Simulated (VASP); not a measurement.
# SrMg3GeN4 (SrMg3GeN4 (Cm)) (P1) in VASP: single point with r2SCAN

Aim: the single point of SrMg3GeN4 (SrMg3GeN4 (Cm)) with r2SCAN.

All numbers are computed with VASP 6.6.1; they aren't measurements. Logs are shortened: lines on timing, memory, paths and dates and some standing lists are left out, and cuts for length are marked.

### 1 The cell of the first run

The typed cell holds 18 atoms: a = 11.794 Å, b = 3.342 Å, c = 8.386 Å, α = 90.00°, β = 134.51°, γ = 90.00°.

### 2 Single point, r2SCAN

The input, POSCAR:

```
SrMg3GeN4
1.0
   11.7939334300      0.0000000000     -0.0022367900
    0.0000000000      3.3422653733      0.0000000000
   -5.8774984900      0.0000000000      5.9812980700
Sr Mg Ge N
2 6 2 8
Direct
    0.4899027229      0.5024375186      0.9993724066
    0.9899027229      0.0024375186      0.9993724066
    0.1271274805      0.4995577315      0.4483850127
    0.3198465398      0.4998973690      0.1768253784
    0.1789864992     -0.0000683458      0.8111965377
    0.6789864992      0.4999316542      0.8111965377
    0.6271274805      0.9995577315      0.4483850127
    0.8198465398      0.9998973690      0.1768253784
    0.8656796232      0.4997064689      0.5666456679
    0.3656796232      0.9997064689      0.5666456679
    0.7521176298      0.4991832820      0.6479012552
    0.2840505335      0.4995746336      0.3873389435
    0.0793250195      0.4998353779      0.8190537797
    0.9029644616      0.4998759642      0.1432820183
    0.2521176298      0.9991832820      0.6479012552
    0.7840505335      0.9995746336      0.3873389435
    0.5793250195      0.9998353779      0.8190537797
    0.4029644616      0.9998759642      0.1432820183
```

The input, INCAR.step1:

```
ALGO     = Normal         # electronic algorithm
EDIFF    = 1E-4           # SCF threshold, eV
ENCUT    = 520            # plane-wave cutoff, eV
GGA      = PE             # functional
ISMEAR   = -1             # smearing method
LASPH    = T              # aspherical terms in the spheres
LCHARG   = F              # write CHGCAR
LREAL    = Auto         
LWAVE    = T              # write WAVECAR
NBANDS   = 65             # bands
NELM     = 100            # most SCF steps
PREC     = Accurate       # precision mode
SIGMA    = 0.01           # smearing width, eV
```

The input, INCAR.step2:

```
ALGO     = Normal         # electronic algorithm
EDIFF    = 1E-6           # SCF threshold, eV
ENCUT    = 520            # plane-wave cutoff, eV
ISIF     = 2              # what is computed and relaxed
ISMEAR   = -1             # smearing method
ISTART   = 1            
LASPH    = T              # aspherical terms in the spheres
LCHARG   = F              # write CHGCAR
LMIXTAU  = T            
LREAL    = Auto         
LWAVE    = F              # write WAVECAR
METAGGA  = R2SCAN         # meta-GGA
NBANDS   = 65             # bands
NELM     = 100            # most SCF steps
PREC     = Accurate       # precision mode
SIGMA    = 0.01           # smearing width, eV
```

The input, KPOINTS:

```
Automatic mesh
0
Gamma
  1 3 1
  0.25 0.25 0.25
```

Potentials or basis: VASP PAW PBE potentials, release 64 (Sr_sv, Mg, Ge_d, N).

Started as:

```
cat potpaw_PBE.64/Sr_sv/POTCAR potpaw_PBE.64/Mg/POTCAR potpaw_PBE.64/Ge_d/POTCAR potpaw_PBE.64/N/POTCAR > POTCAR
cp INCAR.step1 INCAR
mpirun -np 1 vasp_std > vasp.out
cp INCAR.step2 INCAR
mpirun -np 1 vasp_std > vasp.out
```

OUTCAR:

```text
EDIFF = 1E-6
   ENCUT = 520
   ISIF = 2
   ISMEAR = -1
   ISTART = 1
   LASPH = T
   LREAL = Auto
   METAGGA = R2SCAN
   NELM = 100
   PREC = Accurate

 ion  position               nearest neighbor table
   1  0.490  0.502  0.999-  18 2.65  18 2.66  15 2.78  15 2.79  17 2.90  17 2.91  16 3.09  16 3.10
                             4 3.23   5 3.25  10 3.26   5 3.26  10 3.27   7 3.32   7 3.33   3 3.46
   2  0.990  0.002  0.999-  14 2.65  14 2.66  11 2.78  11 2.79  13 2.90  13 2.91  12 3.09  12 3.10
                             8 3.23   6 3.25   9 3.26   6 3.26   9 3.27   3 3.32   3 3.33   7 3.46
   3  0.127  0.500  0.448-  14 2.01  15 2.07  15 2.08  12 2.24  10 2.79  10 2.79   8 3.09   8 3.09
                             5 3.13   5 3.13   2 3.32   2 3.33   1 3.46
   4  0.320  0.500  0.177-  18 2.05  18 2.05  12 2.08  13 2.26   5 2.79   5 2.80   7 3.09   7 3.09
                             1 3.23   2 3.46   2 3.47
   5  0.179  1.000  0.811-  15 2.07  13 2.07  13 2.07  18 2.10   4 2.79   4 2.80   3 3.13   3 3.13
                             9 3.17   9 3.17   1 3.25   1 3.26   2 3.52
   6  0.679  0.500  0.811-  11 2.07  17 2.07  17 2.07  14 2.10   8 2.79   8 2.80   7 3.13   7 3.13
                            10 3.17  10 3.17   2 3.25   2 3.26   1 3.52
   7  0.627  1.000  0.448-  18 2.01  11 2.07  11 2.08  16 2.24   9 2.79   9 2.79   4 3.09   4 3.09
                             6 3.13   6 3.13   1 3.32   1 3.33   2 3.46
   8  0.820  1.000  0.177-  14 2.05  14 2.05  16 2.08  17 2.26   6 2.79   6 2.80   3 3.09   3 3.09
                             2 3.23   1 3.46   1 3.47
   9  0.866  0.500  0.567-  13 1.83  11 1.88  16 1.99  16 1.99   7 2.79   7 2.79   5 3.17   5 3.17
                             2 3.26   2 3.27   1 3.57
  10  0.366  1.000  0.567-  17 1.83  15 1.88  12 1.99  12 1.99   3 2.79   3 2.79   6 3.17   6 3.17
                             1 3.26   1 3.27   2 3.57
  11  0.752  0.499  0.648-   9 1.88   6 2.07   7 2.07   7 2.08   2 2.78   2 2.79
  12  0.284  0.500  0.387-  10 1.99  10 1.99   4 2.08   3 2.24   2 3.09   2 3.10
  13  0.079  0.500  0.819-   9 1.83   5 2.07   5 2.07   4 2.26   2 2.90   2 2.91
  14  0.903  0.500  0.143-   3 2.01   8 2.05   8 2.05   6 2.10   2 2.65   2 2.66
  15  0.252  0.999  0.648-  10 1.88   5 2.07   3 2.07   3 2.08   1 2.78   1 2.79
  16  0.784  1.000  0.387-   9 1.99   9 1.99   8 2.08   7 2.24   1 3.09   1 3.10
  17  0.579  1.000  0.819-  10 1.83   6 2.07   6 2.07   8 2.26   1 2.90   1 2.91
  18  0.403  1.000  0.143-   7 2.01   4 2.05   4 2.05   5 2.10   1 2.65   1 2.66

  LATTYP: Found a simple monoclinic cell.
 ALAT       =     8.3857566804
 B/A-ratio  =     0.3985645542
 C/A-ratio  =     1.0030701978
 COS(beta)  =    -0.0140169397

  Lattice vectors:

 A1 = (  -5.8774984900,   0.0000000000,   5.9812980700)
 A2 = (   0.0000000000,   3.3422653733,   0.0000000000)
 A3 = (  -5.9164349400,   0.0000000000,  -5.9790612800)

Analysis of symmetry for initial positions (statically):
=====================================================================
 Subroutine PRICEL returns following result:

  LATTYP: Found a base centered monoclinic cell.
 ALAT       =    11.7939336421
 B/A-ratio  =     0.2833885178
 C/A-ratio  =     0.7110228813
 COS(beta)  =    -0.7010259178

  Lattice vectors:

 A1 = (   5.8969667150,  -1.6711326867,  -0.0011183950)
 A2 = (   5.8969667150,   1.6711326866,  -0.0011183950)
 A3 = (  -5.8774984900,  -0.0000000000,   5.9812980700)

   2 primitive cells build up your supercell.

 Routine SETGRP: Setting up the symmetry group for a
 simple monoclinic supercell.

 Subroutine GETGRP returns: Found  1 space group operations
 (whereof  1 operations were pure point group operations)
 out of a pool of  4 trial point group operations.

The static configuration has the point symmetry C_1 .

Analysis of symmetry for dynamics (positions and initial velocities):
=====================================================================
 Subroutine PRICEL returns following result:

  LATTYP: Found a base centered monoclinic cell.
 ALAT       =    11.7939336421
 B/A-ratio  =     0.2833885178
 C/A-ratio  =     0.7110228813
 COS(beta)  =    -0.7010259178

  Lattice vectors:

 A1 = (   5.8969667150,  -1.6711326867,  -0.0011183950)
 A2 = (   5.8969667150,   1.6711326866,  -0.0011183950)
 A3 = (  -5.8774984900,  -0.0000000000,   5.9812980700)

   2 primitive cells build up your supercell.

 Routine SETGRP: Setting up the symmetry group for a
 simple monoclinic supercell.

 Subroutine GETGRP returns: Found  1 space group operations
 (whereof  1 operations were pure point group operations)
[... 46 lines left out ...]

 KPOINTS: Automatic mesh

Automatic generation of k-mesh.
 Grid dimensions read from file:
 generate k-points for:    1    3    1

 Generating k-lattice:

  Cartesian coordinates                     Fractional coordinates (reciprocal lattice)
     0.084805159  0.000000000  0.083333448     1.000000000  0.000000000  0.000000000
     0.000000000  0.099732755  0.000000000     0.000000000  0.333333333  0.000000000
     0.000031714  0.000000000  0.167218953     0.000000000  0.000000000  1.000000000

  Length of vectors
     0.118896504  0.099732755  0.167218956

  Shift w.r.t. Gamma in fractional coordinates (k-lattice)
     0.250000000  0.250000000  0.250000000

 Subroutine IBZKPT returns following result:
 ===========================================

 Found      6 irreducible k-points:

 Following reciprocal coordinates:
            Coordinates               Weight
  0.250000  0.083333  0.250000      2.000000
 -0.250000  0.083333 -0.250000      2.000000
  0.250000  0.416667  0.250000      2.000000
 -0.250000  0.416667 -0.250000      2.000000
  0.250000 -0.250000  0.250000      2.000000
 -0.250000 -0.250000 -0.250000      2.000000
   k-points           NKPTS =      6   k-points in BZ     NKDIM =      6   number of bands    NBANDS=     65
   number of dos      NEDOS =    301   number of ions     NIONS =     18
   total plane-waves  NPLWV = 161280
   dimension x,y,z NGX =    90 NGY =   28 NGZ =   64
   dimension x,y,z NGXF=   180 NGYF=   56 NGZF=  128
   ions per type =               2   6   2   8
   NGX,Y,Z   is equivalent  to a cutoff of  12.69, 13.93, 12.69 a.u.
   NGXF,Y,Z  is equivalent  to a cutoff of  25.37, 27.85, 25.38 a.u.
 SYSTEM =  unknown system
   PREC   = accura    normal or accurate (medium, high low for compatibility)
   ISTART =      1    job   : 0-new  1-cont  2-samecut
   ICHARG =      0    charge: 1-file 2-atom 10-const
   ISPIN  =      1    spin polarized calculation?
   LNONCOLLINEAR =      F non collinear calculations
   LSORBIT =      F    spin-orbit coupling
   LASPH  =      T    aspherical Exc in radial PAW
   ENCUT  =  520.0 eV  38.22 Ry    6.18 a.u.  21.93  6.21 15.59*2*pi/ulx,y,z
   NELM   =    100;   NELMIN=  2; NELMDL=  0     # of ELM steps
   EDIFF  = 0.1E-05   stopping-criterion for ELM
   LREAL  =      T    real-space projection
   EDIFFG = 0.1E-04   stopping-criterion for IOM
   NSW    =      0    number of steps for IOM
   IBRION =     -1    ionic relax: 0-MD 1-quasi-New 2-CG
   NFREE  =      0    steps in history (QN), initial steepest desc. (CG)
   ISIF   =      2    stress and relaxation
   ISYM   =      2    0-nonsym 1-usesym 2-fastsym
   POTIM  = 0.5000    time-step for ionic-motion
   TEBEG  =    0.0;   TEEND  =   0.0 temperature during run
   PSTRESS=    0.0 pullay stress
   NELECT =     100.0000    total number of electrons
   NUPDOWN=      -1.0000    fix difference up-down
   EMIN   =  10.00;   EMAX   =-10.00  energy-range for DOS
   EFERMI =   0.00;   METHOD = LEGACY
   ISMEAR =    -1;   SIGMA  =   0.01  broadening in eV -4-tet -1-fermi 0-gaus
   EFERMI_NEDOS =   21; number of points for ismear=-14 and -15
   IALGO  =     38    algorithm
   IMIX   =      4    mixing-type and parameters
     AMIX     =   0.40;   BMIX     =  1.00
     AMIX_MAG =   1.60;   BMIX_MAG =  1.00
  volume/ion in A,a.u.               =      13.10        88.38
  Fermi-wavevector in a.u.,A,eV,Ry     =   1.230090  2.324533 20.587258  1.513121
  Thomas-Fermi vector in A             =   2.364952
   LORBIT       =      0    0 simple, 1 ext, 2 COOP (PROOUT), +10 PAW based schemes
   METAGGA = R2SCAN    functional components
   LHFCALC =     F    Hartree Fock is set to
   AEXX    =    0.0000 exact exchange contribution
   IVDW    =     0    specifies the selected vdW correction
   LEPSILON=     F    determine dielectric tensor
   LRPA    =     F    only Hartree local field effects (RPA)
 non-spin polarized calculation
  energy-cutoff  :      520.00
  volume of cell :      235.73
 maximum number of plane-waves:      6349
 NGX is ok and might be reduce to    90
   NGX = 43   NGY = 13   NGZ = 31

 number of electron      99.9999991 magnetization

 Free energy of the ion-electron system (eV)
  ---------------------------------------------------
  ext. energy  EPLUGINS =         0.00000000
  ---------------------------------------------------
  free energy    TOTEN  =      -171.66994526 eV

  energy without entropy =     -171.66994526  energy(sigma->0) =     -171.66994526

 E-fermi :   3.8658     XC(G=0): -10.9998

 val. band max:        3.5808993282   @ k =   0.2500   0.0833   0.2500
 cond. band min:       6.3524014054   @ k =  -0.2500   0.0833  -0.2500
 fundamental gap:      2.7715020772
 Fermi energy:         3.8658184157

 k-point     1 :       0.2500    0.0833    0.2500
  band No.  band energies     occupation
      1     -31.4827      2.00000
      2     -31.4827      2.00000
      3     -21.2076      2.00000
      4     -21.2076      2.00000
      5     -21.1888      2.00000
      6     -21.1888      2.00000
[... 379 lines left out ...]
     61      10.2412      0.00000
     62      10.5200      0.00000
 [bands above 62 left out]

------------------------ aborting loop because EDIFF is reached ----------------------------------------

  FORCE on cell =-STRESS in cart. coord.  units (eV):
  Direction    XX          YY          ZZ          XY          YZ          ZX
  --------------------------------------------------------------------------------------
  -------------------------------------------------------------------------------------
  Total        0.3264321      0.0408692      0.0988421     -0.0542569      0.0052869     -0.3268725
  in kB        2.2186530      0.2777743      0.6717979     -0.3687662      0.0359331     -2.2216458
  external PRESSURE =       1.0560751 kB  Pullay stress =       0.0000000 kB

 VOLUME and BASIS-vectors are now :
 -----------------------------------------------------------------------------
  energy-cutoff  :      520.00
  volume of cell :      235.73
      direct lattice vectors                 reciprocal lattice vectors
    11.793933430  0.000000000 -0.002236790     0.084805159  0.000000000  0.083333448
     0.000000000  3.342265373  0.000000000     0.000000000  0.299198265  0.000000000
    -5.877498490  0.000000000  5.981298070     0.000031714  0.000000000  0.167218953

 POSITION                                       TOTAL-FORCE (eV/Angst)
 -----------------------------------------------------------------------------------
     -0.09593      1.67928      5.97645         0.076892     -0.019847      0.040665
      5.80104      0.00815      5.97533         0.076892     -0.019847      0.040665
     -1.13605      1.66965      2.68164         0.090380     -0.001296      0.004973
      2.73296      1.67079      1.05693         0.055316     -0.000688     -0.072393
     -2.65685      3.34204      4.85161        -0.006694     -0.000982      0.088844
      3.24012      1.67090      4.85049        -0.006694     -0.000982      0.088844
[... 10 lines left out ...]
      2.01853      3.34172      4.89771         0.075583      0.002389     -0.108780
      3.91040      3.34185      0.85611        -0.189152      0.005071      0.139676
 -----------------------------------------------------------------------------------
    total drift:                               -0.009197     -0.001284      0.008690

  FREE ENERGIE OF THE ION-ELECTRON SYSTEM (eV)
  ---------------------------------------------------
  free  energy   TOTEN  =      -171.6699452608 eV

  energy  without entropy=     -171.6699452608  energy(sigma->0) =     -171.66994526
```

Run time: 10 min. Hardware: 1 thread of Intel Xeon Platinum 8375C at 2.90GHz (Ice Lake), shared host; peak memory 0.49 GiB.

Results:

* Free energy: -171.6699 eV
* Pressure: 0.1 GPa
* Largest force: 0.235 eV/Å
* Band gap on the k mesh: 2.77 eV

Forces in eV/Å, atoms in the order of the input:
```
Sr   0.077 -0.020  0.041
Sr   0.077 -0.020  0.041
Mg   0.090 -0.001  0.005
Mg   0.055 -0.001 -0.072
Mg  -0.007 -0.001  0.089
Mg  -0.007 -0.001  0.089
Mg   0.090 -0.001  0.005
Mg   0.055 -0.001 -0.072
Ge  -0.068  0.000  0.045
Ge  -0.068  0.000  0.045
N   -0.076  0.016 -0.164
N    0.042 -0.001  0.026
N    0.076  0.002 -0.109
N   -0.189  0.005  0.140
N   -0.076  0.016 -0.164
N    0.042 -0.001  0.026
N    0.076  0.002 -0.109
N   -0.189  0.005  0.140
```

Caveat: the k points lie up to 1.05 Å⁻¹ apart; the PAW data sets were made with another functional, which shifts forces and pressure a little.
